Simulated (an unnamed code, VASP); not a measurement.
# MoS2: VASP beside the unnamed code, part 2 of 2

Aim: how closely do two programs agree when they are given the same cell, functional and k mesh? The structure shown comes from an earlier run, which isn't shown and may have moved the atoms alone.

VASP 6.6.1 and the unnamed code.

So far: The starting structure; the unnamed code: elastic constants, LDA.

## 3. VASP: elastic constants, LDA

Level of this step: LDA, no spin polarisation; plane waves and PAW (Mo_sv, S) (VASP).

The same cell, functional (in two slightly different forms), mesh and smearing now go to VASP, with its own data sets.

Lines of VASP's logs that name or quote its potential files are left out.

INCAR

```
SYSTEM = MoS2
PREC = Accurate
ENCUT = 500
EDIFF = 1E-08
NELM = 120
ISMEAR = 0
SIGMA = 0.02
LREAL = .FALSE.
ALGO = Normal
GGA = PW92
NBANDS = 19
LASPH = .TRUE.
LORBIT = 11
LWAVE = .FALSE.
LCHARG = .FALSE.
ISIF = 3
IBRION = 6
NFREE = 2
POTIM = 0.015
NSW = 1
GGA_COMPAT = .FALSE.
EFERMI = MIDGAP
KPAR = 2
```

POSCAR

```
MoS2
1.0
    1.5629958328      0.9023960648      5.9860423380
   -1.5629958328      0.9023960648      5.9860423380
    0.0000000000     -1.8047921296      5.9860423380
Mo S
1 2
Direct
    0.0000843303      0.0000843303      0.0000843303
    0.2470208361      0.2470208361      0.2470208361
    0.4198948335      0.4198948335      0.4198948335
```

KPOINTS

```
Automatic mesh
0
Gamma
6 6 6
0 0 0
```

The projector-augmented-wave data sets are Mo_sv and S (LDA family, release 64).

Started as:

```sh
> mpirun -np 2 vasp_std
```

Numbers of over 12 decimals in the logs are rounded to 6 here.

The log of the run:

```text
[banner, memory and clock lines left out]
running    2 mpi-ranks, on    1 nodes
 distrk:  each k-point on    1 cores,    2 groups
 distr:  one band on    1 cores,    1 groups

 POSCAR found type information on POSCAR MoS
 POSCAR found :  2 types and       3 ions
|                                                                             |
|               ----> ADVICE to this user running VASP <----                  |
|                                                                             |
|     You enforced a specific xc type in the INCAR file but a different       |
|     [... a line on the potential file left out ...]
|     I HOPE YOU KNOW WHAT YOU ARE DOING!                                     |
|                                                                             |

 LDA part: xc-table for (Slater(with rela. corr.)+PW92), standard interpolation
 POSCAR, INCAR and KPOINTS ok, starting setup
 FFT: planning ... GRIDC
 FFT: planning ... GRID_SOFT
 FFT: planning ... GRID
 WAVECAR not read
 entering main loop
       N       E                     dE             d eps       ncg     rms          rms(c)
DAV:   1     0.184785070369E+03    0.18479E+03   -0.13242E+04  1216   0.126E+03
DAV:   2    -0.180521800123E+02   -0.20284E+03   -0.19771E+03  1472   0.336E+02
DAV:   3    -0.258015048696E+02   -0.77493E+01   -0.76711E+01  1446   0.611E+01
DAV:   4    -0.258905141087E+02   -0.89009E-01   -0.88964E-01  1502   0.695E+00
DAV:   5    -0.258916738125E+02   -0.11597E-02   -0.11596E-02  1478   0.774E-01    0.264E+01
DAV:   6    -0.248222614769E+02    0.10694E+01   -0.94524E+00  1408   0.209E+01    0.884E+00
DAV:   7    -0.245838591576E+02    0.23840E+00   -0.34521E+00  1373   0.122E+01    0.647E+00
DAV:   8    -0.244758410770E+02    0.10802E+00   -0.51964E-01  1485   0.495E+00    0.155E+00
DAV:   9    -0.244750612229E+02    0.77985E-03   -0.17619E-02  1389   0.866E-01    0.455E-01
DAV:  10    -0.244740686495E+02    0.99257E-03   -0.63730E-03  1377   0.577E-01    0.671E-02
DAV:  11    -0.244740569562E+02    0.11693E-04   -0.34042E-04  1380   0.141E-01    0.485E-02
DAV:  12    -0.244740505036E+02    0.64526E-05   -0.24070E-05  1375   0.326E-02    0.132E-02
DAV:  13    -0.244740521711E+02   -0.16676E-05   -0.63089E-06  1388   0.153E-02    0.800E-03
DAV:  14    -0.244740519607E+02    0.21043E-06   -0.13577E-06  1396   0.817E-03    0.226E-03
DAV:  15    -0.244740519765E+02   -0.15818E-07   -0.79456E-08  1388   0.194E-03    0.350E-04
DAV:  16    -0.244740519766E+02   -0.50477E-10   -0.85516E-09   797   0.647E-04
   1 F= -.24474052E+02 E0= -.24474052E+02  d E =-.130756-153
[... from here on, the cycles between the ionic steps are left out ...]
   2 F= -.24464186E+02 E0= -.24464186E+02  d E =-.459355-150
  18 F= -.24472888E+02 E0= -.24472888E+02  d E =-.345322-150
  19 F= -.24472888E+02 E0= -.24472888E+02  d E =-.345135-150
  20 F= -.24472055E+02 E0= -.24472055E+02  d E =-.239555-155
  21 F= -.24471984E+02 E0= -.24471984E+02  d E =-.741137-151
  22 F= -.24472890E+02 E0= -.24472890E+02  d E =-.490370-151
  23 F= -.24472890E+02 E0= -.24472890E+02  d E =-.488884-151
  24 F= -.24472012E+02 E0= -.24472012E+02  d E =-.351871-150
 Finite differences progress:
  Degree of freedom:  12/ 12
  Displacement:        1/  2
  Total:              23/ 24
 bond charge predicted
       N       E                     dE             d eps       ncg     rms          rms(c)
DAV:   1    -0.244694241363E+02    0.25882E-02   -0.92570E-01  1216   0.452E+00    0.847E-01
DAV:   2    -0.244722424073E+02   -0.28183E-02   -0.35836E-02  1435   0.114E+00    0.450E-01
DAV:   3    -0.244721434329E+02    0.98974E-04   -0.68214E-04  1435   0.195E-01    0.237E-01
DAV:   4    -0.244721217600E+02    0.21673E-04   -0.44020E-04  1419   0.129E-01    0.117E-01
DAV:   5    -0.244720935496E+02    0.28210E-04   -0.18525E-04  1427   0.889E-02    0.141E-02
DAV:   6    -0.244720912974E+02    0.22522E-05   -0.70646E-06  1390   0.186E-02    0.112E-02
DAV:   7    -0.244720907858E+02    0.51162E-06   -0.22852E-06  1386   0.774E-03    0.420E-03
DAV:   8    -0.244720907224E+02    0.63426E-07   -0.33458E-07  1527   0.361E-03    0.900E-04
DAV:   9    -0.244720907235E+02   -0.11014E-08   -0.37037E-08  1254   0.121E-03
  25 F= -.24472091E+02 E0= -.24472091E+02  d E =-.533764-156
 Finite differences progress:
  Degree of freedom:  12/ 12
  Displacement:        2/  2
  Total:              24/ 24
```

From OUTCAR (step 3):

```text
ion  position               nearest neighbor table
   1  0.000  0.000  0.000-   2 2.38   2 2.38   2 2.38   3 2.38   3 2.38   3 2.38
   2  0.247  0.247  0.247-   1 2.38   1 2.38   1 2.38
   3  0.420  0.420  0.420-   1 2.38   1 2.38   1 2.38

  LATTYP: Found a trigonal (rhomboedric) cell.
 ALAT       =     6.2521978138
 COS(alpha) =     0.8750085761

 Subroutine GETGRP returns: Found  6 space group operations
 (whereof  6 operations were pure point group operations)

The static configuration has the point symmetry C_3v.

 Found     32 irreducible k-points:

   k-points           NKPTS =     32   k-points in BZ     NKDIM =     32   number of bands    NBANDS=     19

   dimension x,y,z NGX =    48 NGY =   48 NGZ =   48
   dimension x,y,z NGXF=    96 NGYF=   96 NGZF=   96

   ENCUT  =  500.0 eV  36.75 Ry    6.06 a.u.  11.40 11.40 11.40*2*pi/ulx,y,z

   NELECT =      26.0000    total number of electrons

 k-points in reciprocal lattice and weights: Automatic mesh
   0.00000000  0.00000000  0.00000000       0.005
   0.16666667  0.00000000 -0.00000000       0.028
   0.33333333 -0.00000000 -0.00000000       0.028
   0.50000000 -0.00000000 -0.00000000       0.014
   0.16666667  0.16666667 -0.00000000       0.028
   0.33333333  0.16666667 -0.00000000       0.056
   0.50000000  0.16666667 -0.00000000       0.056
  -0.33333333  0.16666667  0.00000000       0.056
  -0.16666667  0.16666667  0.00000000       0.028
[...]
-0.33333333  0.50000000  0.33333333       0.028
   0.50000000  0.50000000  0.50000000       0.005

 average (electrostatic) potential at core
       1 -74.0663       2 -84.2927       3 -84.3032

 E-fermi :   8.6160

 k-point     1 :       0.0000    0.0000    0.0000
  band No.  band energies     occupation
    ...
      9       4.6934      2.00000
     10       5.8461      2.00000
     11       5.8461      2.00000
     12       6.7730      2.00000
     13       7.0964      2.00000
     14      10.2279      0.00000
     15      10.2279      0.00000
     16      10.6962      0.00000
     17      10.6962      0.00000
     18      13.7661      0.00000
    ...

 k-point     2 :       0.1667    0.0000   -0.0000
  band No.  band energies     occupation
    ...
      9       4.7085      2.00000
     10       5.1439      2.00000
     11       5.2534      2.00000
     12       6.7176      2.00000
     13       7.0929      2.00000
     14       9.6213      0.00000
     15      10.2922      0.00000
     16      10.3417      0.00000
     17      10.8380      0.00000
     18      15.3496      0.00000
    ...

 k-point     3 :       0.3333   -0.0000   -0.0000
  band No.  band energies     occupation
    ...
      9       3.3723      2.00000
     10       4.3866      2.00000
     11       6.0747      2.00000
     12       6.1270      2.00000
     13       6.2914      2.00000
     14       9.5460      0.00000
     15       9.8476      0.00000
     16      11.3558      0.00000
     17      11.4856      0.00000
     18      15.0004      0.00000
    ...

  Total        0.1605054      0.1605054      0.4202423      0.0000000      0.0000000      0.0000000
  in kB        5.0763797      5.0763797     13.2912019      0.0000000      0.0000000      0.0000000
  external PRESSURE =       7.8146537 kB  Pullay stress =       0.0000000 kB

  energy-cutoff  :      500.00
  volume of cell :       50.66
      direct lattice vectors                 reciprocal lattice vectors
     1.562995833  0.902396065  5.986042338     0.319898486  0.184693477  0.055685095
    -1.562995833  0.902396065  5.986042338    -0.319898486  0.184693477  0.055685095
     0.000000000 -1.804792130  5.986042338     0.000000000 -0.369386954  0.055685095

 POSITION                                       TOTAL-FORCE (eV/Angst)
 -----------------------------------------------------------------------------------
      0.00000      0.00000      0.00151         0.000000      0.000000     -0.236055
      0.00000      0.00000      4.43603         0.000000     -0.000000     -0.031174
      0.00000      0.00000      7.52552         0.000000     -0.000000      0.267230
 -----------------------------------------------------------------------------------
    total drift:                                0.000000     -0.000000      0.000010

  FREE ENERGIE OF THE ION-ELECTRON SYSTEM (eV)
  ---------------------------------------------------
  free  energy   TOTEN  =       -24.4720907235 eV

  energy  without entropy=      -24.4720907235  energy(sigma->0) =      -24.47209072

  SYMMETRIZED ELASTIC MODULI (kBar)
 Direction    XX          YY          ZZ          XY          YZ          ZX
 --------------------------------------------------------------------------------
 XX        2886.1776    879.0904   1121.0143     -0.0000     32.7288      0.0000
 YY         879.0904   2886.1776   1121.0143      0.0000    -32.7288      0.0000
 ZZ        1121.0143   1121.0143   3186.2112      0.0000      0.0000     -0.0000
 XY          -0.0000      0.0000      0.0000   1003.5436      0.0000     32.7288
 YZ          32.7288    -32.7288      0.0000      0.0000   1562.3269      0.0000
 ZX           0.0000      0.0000     -0.0000     32.7288      0.0000   1562.3268
 --------------------------------------------------------------------------------

 Eigenvectors and eigenvalues of the dynamical matrix
 ----------------------------------------------------

   1 f  =   14.078741 THz    88.459338 2PiTHz  469.616249 cm-1    58.224968 meV
             X         Y         Z           dx          dy          dz
      0.000000  0.000000  0.001514    -0.000000   -0.000000   -0.632735
      0.000000  0.000000  4.436032    -0.000000    0.000000    0.567448
      0.000000  0.000000  7.540525     0.000000    0.000000    0.526924

   2 f  =   12.417598 THz    78.022068 2PiTHz  414.206477 cm-1    51.355035 meV
             X         Y         Z           dx          dy          dz
      0.000000  0.000000  0.001514    -0.000000   -0.000000    0.018131
      0.000000  0.000000  4.436032    -0.000000    0.000000    0.691127
      0.000000  0.000000  7.540525     0.000000    0.000000   -0.722506

   3 f  =   11.641419 THz    73.145195 2PiTHz  388.315949 cm-1    48.145020 meV
             X         Y         Z           dx          dy          dz
      0.000000  0.000000  0.001514    -0.632971    0.000006    0.000000
      0.000000  0.000000  4.436032     0.548462   -0.000005    0.000000
      0.000000  0.000000  7.540525     0.546385   -0.000005    0.000000

   4 f  =   11.641419 THz    73.145195 2PiTHz  388.315949 cm-1    48.145020 meV
             X         Y         Z           dx          dy          dz
      0.000000  0.000000  0.001514     0.000006    0.632971   -0.000000
      0.000000  0.000000  4.436032    -0.000005   -0.548462    0.000000
      0.000000  0.000000  7.540525    -0.000005   -0.546385   -0.000000

   5 f  =    8.741505 THz    54.924493 2PiTHz  291.585207 cm-1    36.151942 meV
             X         Y         Z           dx          dy          dz
      0.000000  0.000000  0.001514     0.000914    0.000000   -0.000000
      0.000000  0.000000  4.436032     0.706293    0.000000   -0.000000
      0.000000  0.000000  7.540525    -0.707919   -0.000000   -0.000000

   6 f  =    8.741505 THz    54.924493 2PiTHz  291.585207 cm-1    36.151942 meV
             X         Y         Z           dx          dy          dz
      0.000000  0.000000  0.001514     0.000000   -0.000914   -0.000000
      0.000000  0.000000  4.436032     0.000000   -0.706293   -0.000000
      0.000000  0.000000  7.540525    -0.000000    0.707919   -0.000000

   7 f/i=    0.000208 THz     0.001305 2PiTHz    0.006930 cm-1     0.000859 meV
             X         Y         Z           dx          dy          dz
      0.000000  0.000000  0.001514    -0.592482   -0.498309    0.000000
      0.000000  0.000000  4.436032    -0.342546   -0.288100    0.000000
      0.000000  0.000000  7.540525    -0.342524   -0.288082    0.000000

   8 f/i=    0.000208 THz     0.001305 2PiTHz    0.006930 cm-1     0.000859 meV
             X         Y         Z           dx          dy          dz
      0.000000  0.000000  0.001514     0.498309   -0.592482    0.000000
      0.000000  0.000000  4.436032     0.288100   -0.342546    0.000000
      0.000000  0.000000  7.540525     0.288082   -0.342524    0.000000

   9 f/i=    0.000557 THz     0.003502 2PiTHz    0.018593 cm-1     0.002305 meV
             X         Y         Z           dx          dy          dz
      0.000000  0.000000  0.001514    -0.000000    0.000000    0.774156
      0.000000  0.000000  4.436032    -0.000000    0.000000    0.447602
      0.000000  0.000000  7.540525    -0.000000    0.000000    0.447588

 ELASTIC MODULI CONTR FROM IONIC RELAXATION (kBar)
 Direction    XX          YY          ZZ          XY          YZ          ZX
 --------------------------------------------------------------------------------
 XX        -414.0513   -262.7702   -956.9146      0.0000     17.2414      0.0000
 YY        -262.7702   -414.0513   -956.9146      0.0000    -17.2414     -0.0000
 ZZ        -956.9146   -956.9146  -2705.8423      0.0000     -0.0000      0.0000
 XY           0.0000      0.0000      0.0000    -75.6405      0.0000     17.2414
 YZ          17.2414    -17.2414     -0.0000      0.0000  -1338.0669     -0.0000
 ZX           0.0000     -0.0000      0.0000     17.2414     -0.0000  -1338.0669
 --------------------------------------------------------------------------------

 TOTAL ELASTIC MODULI (kBar)
 Direction    XX          YY          ZZ          XY          YZ          ZX
 --------------------------------------------------------------------------------
 XX        2472.1263    616.3202    164.0997      0.0000     49.9703      0.0000
 YY         616.3202   2472.1263    164.0997      0.0000    -49.9703     -0.0000
 ZZ         164.0997    164.0997    480.3688      0.0000     -0.0000      0.0000
 XY           0.0000      0.0000      0.0000    927.9031      0.0000     49.9703
 YZ          49.9703    -49.9703     -0.0000      0.0000    224.2600     -0.0000
 ZX           0.0000     -0.0000      0.0000     49.9703     -0.0000    224.2599
 --------------------------------------------------------------------------------

 total charge
# of ion       s       p       d       tot
------------------------------------------
    1        2.306   6.239   4.045  12.590
    2        1.364   2.342   0.000   3.706
    3        1.364   2.348   0.000   3.712
--------------------------------------------------
tot          5.034  10.929   4.045  20.008

[... 3 further parts left out ...]
```

This run has no spin polarisation, so a moment on Mo, if there is one, isn't seen. The last energy, forces, stress and levels in OUTCAR belong to the last displaced cell, not to the cell of POSCAR.

Levels, forces or a CONTCAR printed for this step are those of its last displaced cell, not of the structure at rest.

## 4. Comparison

Known differences besides the potentials themselves: the cutoff is 420 eV in the unnamed code and 500 eV in VASP; VASP's log shows a relativistic correction to its local exchange, the unnamed code's none; VASP takes each elastic constant from one size of strain, the unnamed code from those that its log lists. Total energies have different zeros and are not compared.

The two programs side by side:

```tsv
quantity	unnamed code	VASP	difference
C11 (GPa)	246.4	247.2	-0.34 %
C22 (GPa)	246.4	247.2	-0.34 %
C33 (GPa)	46.9	48.0	-2.39 %
C12 (GPa)	61.3	61.6	-0.49 %
C13 (GPa)	16.1	16.4	-1.89 %
C23 (GPa)	16.1	16.4	-1.89 %
C44 (GPa)	22.4	22.4	-0.35 %
C55 (GPa)	22.4	22.4	-0.35 %
C66 (GPa)	92.5	92.8	-0.29 %
```

## 5. Results

| Quantity | Value |
| --- | --- |
| difference in C33 (elastic constants, LDA) | -2.4 % |

In words: The difference in C33 is -2.4 % (elastic constants, LDA), within the 5 % picked in this series as the mark of a large difference. How closely two codes agree says nothing of how well the functional describes the real material.

[Lines on the potential files, build, host, timing and source positions are cut from VASP's logs without a mark.]

[Logs are printed without paths, hosts, clocks, repeated set-up lines and the standing remarks that a program may print on its own settings, such as how far it seeks lower states.]

[Hosts, paths, dates, database ids (printed as entryN), source tags and the programs' standing remarks are cut or masked in the printed files.]

[VASP runs that did not converge can be left out without a line of their own.]
